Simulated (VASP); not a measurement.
# GaAs (F-43m) in VASP: single point with r2SCAN

Aim: the single point of GaAs with r2SCAN.

Program: VASP 6.6.1. These are calculated values, not measurements. Logs are shortened: lines on timing, memory, paths and dates and some standing lists are left out, and cuts for length are marked.

**Measured values to compare with.**

“Evidence of valence band perturbations in GaAsN/GaAs(001): A combined variable-angle spectroscopic ellipsometry and modulated photoreflectance investigation”, 2008, arxiv:0805.2212 reports, for a bulk crystal of GaAs at 300 K: band gap 1.412 ± 0.01 eV (direct).

The results are compared with them further down.

**1. The cell of the first run**

Symmetry: F-43m, No. 216, cubic system. Conventional cell: a = 5.654 Å, b = 5.654 Å, c = 5.654 Å, α = 90.00°, β = 90.00°, γ = 90.00°. Ga (site symmetry -43m) has 4 As at 2.45 Å within 3.2 Å. As (site symmetry -43m) has 4 Ga at 2.45 Å within 3.2 Å.

**2. Single point, r2SCAN**

POSCAR

```
GaAs
1.0
    0.0000000000      2.8268500000      2.8268500000
    2.8268500000      0.0000000000      2.8268500000
    2.8268500000      2.8268500000      0.0000000000
Ga As
1 1
Direct
    0.0000000000      0.0000000000      0.0000000000
    0.2500000000      0.2500000000      0.2500000000
```

INCAR.step1

```
PREC = Accurate ; ENCUT = 550
ISMEAR = 1 ; SIGMA = 0.15
LREAL = F ; LASPH = T
NELM = 120 ; NBANDS = 16
GGA = PE ; ALGO = Normal
EDIFF = 1E-5 ; LWAVE = T
LCHARG = F ; GGA_COMPAT = F
```

INCAR.step2

```
PREC = Accurate ; ENCUT = 550
EDIFF = 1E-6 ; ISMEAR = 1
SIGMA = 0.15 ; LREAL = F
LASPH = T ; NELM = 120
ALGO = Normal ; ISIF = 2
LWAVE = F ; LCHARG = T
METAGGA = R2SCAN ; LMIXTAU = T
LELF = T ; LVHAR = T
NBANDS = 16 ; ISTART = 1
GGA_COMPAT = F
```

KPOINTS

```
regular mesh
0
Gamma
  7 7 7
```

Potentials or basis: VASP PAW PBE potentials, release 64 (Ga_d, As).

The run is started by

```bash
cat potpaw_PBE.64/Ga_d/POTCAR potpaw_PBE.64/As/POTCAR > POTCAR
cp INCAR.step1 INCAR
mpirun -np 1 vasp_std > vasp.out
cp INCAR.step2 INCAR
mpirun -np 1 vasp_std > vasp.out
```

OUTCAR:

```text
PREC = Accurate
   ENCUT = 550
   EDIFF = 1E-6
   ISMEAR = 1
   LREAL = F
   LASPH = T
   NELM = 120
   ISIF = 2
   METAGGA = R2SCAN
   ISTART = 1

 ion  position               nearest neighbor table
   1  0.000  0.000  0.000-   2 2.45   2 2.45   2 2.45   2 2.45
   2  0.250  0.250  0.250-   1 2.45   1 2.45   1 2.45   1 2.45

  LATTYP: Found a face centered cubic cell.
 ALAT       =     5.6537000000

  Lattice vectors:

 A1 = (   0.0000000000,   2.8268500000,   2.8268500000)
 A2 = (   2.8268500000,   0.0000000000,   2.8268500000)
 A3 = (   2.8268500000,   2.8268500000,   0.0000000000)

Analysis of symmetry for initial positions (statically):
=====================================================================
 Subroutine PRICEL returns:
 Original cell was already a primitive cell.

 Routine SETGRP: Setting up the symmetry group for a
 face centered cubic supercell.

 Subroutine GETGRP returns: Found 24 space group operations
 (whereof 24 operations were pure point group operations)
 out of a pool of 48 trial point group operations.

The static configuration has the point symmetry T_d .

Analysis of symmetry for dynamics (positions and initial velocities):
=====================================================================
 Subroutine PRICEL returns:
 Original cell was already a primitive cell.

 Routine SETGRP: Setting up the symmetry group for a
 face centered cubic supercell.

 Subroutine GETGRP returns: Found 24 space group operations
 (whereof 24 operations were pure point group operations)
 out of a pool of 48 trial point group operations.

The dynamic configuration has the point symmetry T_d .

 Subroutine INISYM returns: Found 24 space group operations
 (whereof 24 operations are pure point group operations),
 and found     1 'primitive' translations

----------------------------------------------------------------------------------------

                                     Primitive cell

  volume of cell :      45.1792

  direct lattice vectors                    reciprocal lattice vectors
     0.000000000  2.826850000  2.826850000    -0.176875321  0.176875321  0.176875321
     2.826850000  0.000000000  2.826850000     0.176875321 -0.176875321  0.176875321
     2.826850000  2.826850000  0.000000000     0.176875321  0.176875321 -0.176875321

  length of vectors
     3.997769609  3.997769609  3.997769609     0.306357042  0.306357042  0.306357042

  position of ions in fractional coordinates (direct lattice)
     0.000000000  0.000000000  0.000000000
     0.250000000  0.250000000  0.250000000

  ion indices of the primitive-cell ions
   primitive index   ion index
                 1           1
                 2           2

----------------------------------------------------------------------------------------

 KPOINTS: regular mesh

Automatic generation of k-mesh.
 Grid dimensions read from file:
 generate k-points for:    7    7    7

 Generating k-lattice:

  Cartesian coordinates                     Fractional coordinates (reciprocal lattice)
    -0.025267903  0.025267903  0.025267903     0.142857143  0.000000000  0.000000000
     0.025267903 -0.025267903  0.025267903     0.000000000  0.142857143  0.000000000
     0.025267903  0.025267903 -0.025267903     0.000000000  0.000000000  0.142857143

  Length of vectors
     0.043765292  0.043765292  0.043765292

  Shift w.r.t. Gamma in fractional coordinates (k-lattice)
     0.000000000  0.000000000  0.000000000

 Subroutine IBZKPT returns following result:
 ===========================================

 Found     20 irreducible k-points:

 Following reciprocal coordinates:
            Coordinates               Weight
  0.000000  0.000000  0.000000      1.000000
  0.142857  0.000000  0.000000      8.000000
  0.285714  0.000000  0.000000      8.000000
  0.428571  0.000000  0.000000      8.000000
  0.142857  0.142857  0.000000      6.000000
  0.285714  0.142857  0.000000     24.000000
[... 12 lines left out ...]
 -0.428571  0.428571  0.142857     24.000000
 -0.285714  0.428571  0.142857     24.000000
   k-points           NKPTS =     20   k-points in BZ     NKDIM =     20   number of bands    NBANDS=     16
   number of dos      NEDOS =    301   number of ions     NIONS =      2
   total plane-waves  NPLWV =  32768
   dimension x,y,z NGX =    32 NGY =   32 NGZ =   32
   dimension x,y,z NGXF=    64 NGYF=   64 NGZF=   64
   ions per type =               1   1
   NGX,Y,Z   is equivalent  to a cutoff of  13.31, 13.31, 13.31 a.u.
   NGXF,Y,Z  is equivalent  to a cutoff of  26.61, 26.61, 26.61 a.u.
 SYSTEM =  unknown system
   PREC   = accura    normal or accurate (medium, high low for compatibility)
   ISTART =      1    job   : 0-new  1-cont  2-samecut
   ICHARG =      0    charge: 1-file 2-atom 10-const
   ISPIN  =      1    spin polarized calculation?
   LNONCOLLINEAR =      F non collinear calculations
   LSORBIT =      F    spin-orbit coupling
   LASPH  =      T    aspherical Exc in radial PAW
   ENCUT  =  550.0 eV  40.42 Ry    6.36 a.u.   7.64  7.64  7.64*2*pi/ulx,y,z
   NELM   =    120;   NELMIN=  2; NELMDL=  0     # of ELM steps
   EDIFF  = 0.1E-05   stopping-criterion for ELM
   LREAL  =      F    real-space projection
   EDIFFG = 0.1E-04   stopping-criterion for IOM
   NSW    =      0    number of steps for IOM
   IBRION =     -1    ionic relax: 0-MD 1-quasi-New 2-CG
   NFREE  =      0    steps in history (QN), initial steepest desc. (CG)
   ISIF   =      2    stress and relaxation
   ISYM   =      2    0-nonsym 1-usesym 2-fastsym
   POTIM  = 0.5000    time-step for ionic-motion
   TEBEG  =    0.0;   TEEND  =   0.0 temperature during run
   PSTRESS=    0.0 pullay stress
   NELECT =      18.0000    total number of electrons
   NUPDOWN=      -1.0000    fix difference up-down
   EMIN   =  10.00;   EMAX   =-10.00  energy-range for DOS
   EFERMI =   0.00;   METHOD = LEGACY
   ISMEAR =     1;   SIGMA  =   0.15  broadening in eV -4-tet -1-fermi 0-gaus
   EFERMI_NEDOS =   21; number of points for ismear=-14 and -15
   IALGO  =     38    algorithm
   IMIX   =      4    mixing-type and parameters
     AMIX     =   0.40;   BMIX     =  1.00
     AMIX_MAG =   1.60;   BMIX_MAG =  1.00
  volume/ion in A,a.u.               =      22.59       152.44
  Fermi-wavevector in a.u.,A,eV,Ry     =   1.204628  2.276417 19.743799  1.451128
  Thomas-Fermi vector in A             =   2.340347
   LORBIT       =      0    0 simple, 1 ext, 2 COOP (PROOUT), +10 PAW based schemes
   METAGGA = R2SCAN    functional components
   LHFCALC =     F    Hartree Fock is set to
   AEXX    =    0.0000 exact exchange contribution
   IVDW    =     0    specifies the selected vdW correction
   LEPSILON=     F    determine dielectric tensor
   LRPA    =     F    only Hartree local field effects (RPA)
 non-spin polarized calculation
 Methfessel and Paxton  Order N= 1 SIGMA  =   0.15
  energy-cutoff  :      550.00
  volume of cell :       45.18
 maximum number of plane-waves:      1363
   NGX = 15   NGY = 15   NGZ = 15

 number of electron      18.0000011 magnetization

 Free energy of the ion-electron system (eV)
  ---------------------------------------------------
  ext. energy  EPLUGINS =         0.00000000
  ---------------------------------------------------
  free energy    TOTEN  =       -27.04767667 eV

  energy without entropy =      -27.04775883  energy(sigma->0) =      -27.04770406

 E-fermi :   3.8069     XC(G=0): -10.2544

 val. band max:        3.6813247459   @ k =   0.0000   0.0000   0.0000
 cond. band min:       4.6773714192   @ k =   0.0000   0.0000   0.0000
 fundamental gap:      0.9960466733
 Fermi energy:         3.8068961747

 k-point     1 :       0.0000    0.0000    0.0000
  band No.  band energies     occupation
      1     -11.5578      2.00000
      2     -11.5578      2.00000
      3     -11.5578      2.00000
      4     -11.4680      2.00000
      5     -11.4680      2.00000
      6      -9.5289      2.00000
[... 8 lines left out ...]
     15      14.3112      0.00000
     16      14.3112      0.00000

 k-point     2 :       0.1429    0.0000    0.0000
  band No.  band energies     occupation
      1     -11.5774      2.00000
      2     -11.5529      2.00000
      3     -11.5529      2.00000
      4     -11.4682      2.00000
      5     -11.4682      2.00000
      6      -9.2788      2.00000
[... 8 lines left out ...]
     15      13.3593      0.00000
     16      13.3593      0.00000

 k-point     3 :       0.2857    0.0000    0.0000
  band No.  band energies     occupation
      1     -11.6156      2.00000
      2     -11.5433      2.00000
      3     -11.5433      2.00000
      4     -11.4672      2.00000
      5     -11.4672      2.00000
      6      -8.6015      2.00000
[... 8 lines left out ...]
     15      13.4430      0.00000
     16      13.4430      0.00000

 k-point     4 :       0.4286    0.0000    0.0000
  band No.  band energies     occupation
      1     -11.6424      2.00000
      2     -11.5372      2.00000
      3     -11.5372      2.00000
      4     -11.4647      2.00000
      5     -11.4647      2.00000
      6      -7.8265      2.00000
[... 8 lines left out ...]
     15      15.3169      0.00000
     16      15.3169      0.00000

 k-point     5 :       0.1429    0.1429    0.0000
  band No.  band energies     occupation
      1     -11.5878      2.00000
      2     -11.5482      2.00000
      3     -11.5482      2.00000
      4     -11.4721      2.00000
      5     -11.4654      2.00000
      6      -9.1956      2.00000
[... 8 lines left out ...]
     15      13.5558      0.00000
     16      14.6566      0.00000

 k-point     6 :       0.2857    0.1429    0.0000
  band No.  band energies     occupation
      1     -11.6178      2.00000
      2     -11.5400      2.00000
      3     -11.5380      2.00000
      4     -11.4749      2.00000
      5     -11.4632      2.00000
      6      -8.6566      2.00000
[... 8 lines left out ...]
     15      14.6946      0.00000
     16      14.7746      0.00000

 k-point     7 :       0.4286    0.1429    0.0000
  band No.  band energies     occupation
      1     -11.6434      2.00000
      2     -11.5344      2.00000
      3     -11.5309      2.00000
      4     -11.4726      2.00000
      5     -11.4621      2.00000
      6      -7.8693      2.00000
[... 8 lines left out ...]
     15      15.2680      0.00000
     16      16.1226      0.00000

 k-point     8 :      -0.4286    0.1429    0.0000
  band No.  band energies     occupation
      1     -11.6499      2.00000
      2     -11.5330      2.00000
      3     -11.5307      2.00000
      4     -11.4678      2.00000
      5     -11.4649      2.00000
      6      -7.5291      2.00000
[... 8 lines left out ...]
     15      14.9000      0.00000
     16      15.3408      0.00000

 k-point     9 :      -0.2857    0.1429    0.0000
  band No.  band energies     occupation
      1     -11.6336      2.00000
      2     -11.5371      2.00000
      3     -11.5357      2.00000
      4     -11.4697      2.00000
      5     -11.4657      2.00000
      6      -8.1380      2.00000
[... 8 lines left out ...]
     15      14.3336      0.00000
     16      16.2965      0.00000
[... 96 lines left out ...]
 k-point    15 :       0.4286    0.4286    0.0000
  band No.  band energies     occupation
      1     -11.6750      2.00000
      2     -11.5078      2.00000
      3     -11.5078      2.00000
      4     -11.4934      2.00000
      5     -11.4549      2.00000
      6      -7.1484      2.00000
[... 8 lines left out ...]
     15      17.2200      0.00000
     16      18.1469      0.00000

 k-point    16 :      -0.4286    0.4286    0.0000
  band No.  band energies     occupation
      1     -11.6752      2.00000
      2     -11.5111      2.00000
      3     -11.5075      2.00000
      4     -11.4899      2.00000
      5     -11.4566      2.00000
      6      -6.8890      2.00000
[... 8 lines left out ...]
     15      16.1115      0.00000
     16      17.8779      0.00000

 k-point    17 :       0.4286    0.2857    0.1429
  band No.  band energies     occupation
      1     -11.6414      2.00000
      2     -11.5318      2.00000
      3     -11.5276      2.00000
      4     -11.4777      2.00000
      5     -11.4618      2.00000
      6      -8.0420      2.00000
[... 8 lines left out ...]
     15      15.8406      0.00000
     16      16.4277      0.00000

 k-point    18 :      -0.4286    0.2857    0.1429
  band No.  band energies     occupation
      1     -11.6559      2.00000
      2     -11.5289      2.00000
      3     -11.5205      2.00000
      4     -11.4754      2.00000
      5     -11.4635      2.00000
      6      -7.3543      2.00000
[... 8 lines left out ...]
     15      15.4651      0.00000
     16      16.9070      0.00000

 k-point    19 :      -0.4286    0.4286    0.1429
  band No.  band energies     occupation
      1     -11.6684      2.00000
      2     -11.5182      2.00000
      3     -11.5106      2.00000
      4     -11.4852      2.00000
      5     -11.4591      2.00000
      6      -7.0612      2.00000
[... 8 lines left out ...]
     15      16.3491      0.00000
     16      17.9020      0.00000

 k-point    20 :      -0.2857    0.4286    0.1429
  band No.  band energies     occupation
      1     -11.6654      2.00000
      2     -11.5237      2.00000
      3     -11.5115      2.00000
      4     -11.4794      2.00000
      5     -11.4633      2.00000
      6      -6.9256      2.00000
[... 8 lines left out ...]
     15      15.7645      0.00000
     16      18.2126      0.00000

------------------------ aborting loop because EDIFF is reached ----------------------------------------

  FORCE on cell =-STRESS in cart. coord.  units (eV):
  Direction    XX          YY          ZZ          XY          YZ          ZX
  --------------------------------------------------------------------------------------
  -------------------------------------------------------------------------------------
  Total        0.1717162      0.1717162      0.1717162     -0.0000000      0.0000000     -0.0000000
  in kB        6.0895279      6.0895279      6.0895279     -0.0000000      0.0000000     -0.0000000
  external PRESSURE =       6.0895279 kB  Pullay stress =       0.0000000 kB

 VOLUME and BASIS-vectors are now :
 -----------------------------------------------------------------------------
  energy-cutoff  :      550.00
  volume of cell :       45.18
      direct lattice vectors                 reciprocal lattice vectors
     0.000000000  2.826850000  2.826850000    -0.176875321  0.176875321  0.176875321
     2.826850000  0.000000000  2.826850000     0.176875321 -0.176875321  0.176875321
     2.826850000  2.826850000  0.000000000     0.176875321  0.176875321 -0.176875321

 POSITION                                       TOTAL-FORCE (eV/Angst)
 -----------------------------------------------------------------------------------
      0.00000      0.00000      0.00000         0.000000      0.000000      0.000000
      1.41342      1.41342      1.41342        -0.000000     -0.000000     -0.000000
 -----------------------------------------------------------------------------------
    total drift:                               -0.000001     -0.000001     -0.000000

  FREE ENERGIE OF THE ION-ELECTRON SYSTEM (eV)
  ---------------------------------------------------
  free  energy   TOTEN  =       -27.0476766730 eV

  energy  without entropy=      -27.0477588350  energy(sigma->0) =      -27.04770406
```

Run time: 67 s. Hardware: 1 thread of Intel Xeon (Emerald Rapids), shared host; peak memory 0.18 GiB.

Results:

```yaml
Free_energy: -27.0477 eV
Pressure: 0.6 GPa
Band_gap_on_the_k_mesh: 1.00 eV
```

Levels at points of the mesh, in eV from the valence-band top:
```
           k point  band 6  band 7  band 8  band 9  band 10  band 11  band 12  band 13
(0.00, 0.00, 0.00)  -13.21    0.00    0.00    0.00     1.00     4.04     4.04     4.04
```

Caveat: the PAW data sets were made with another functional, which shifts forces and pressure a little; an odd mesh through Γ misses points on the zone boundary, where band edges can lie.

**3. Comparison with measurements**

Step 2. Against the measured gap of GaAs, 1.412 eV (direct; 300 K; “Evidence of valence band perturbations in GaAsN/GaAs(001): A combined variable-angle spectroscopic ellipsometry and modulated photoreflectance investigation”, 2008, arxiv:0805.2212), the calculated 1.00 eV is off by -0.42 eV. 3 values of this kind are on record (1.412 to 1.51 eV); this one was drawn at random among those near their median, those with a stated uncertainty first. Spin-orbit coupling on As, Ga is left out. The value is that of r2SCAN on a finite k mesh, which can miss the band edges, without temperature or zero-point motion.
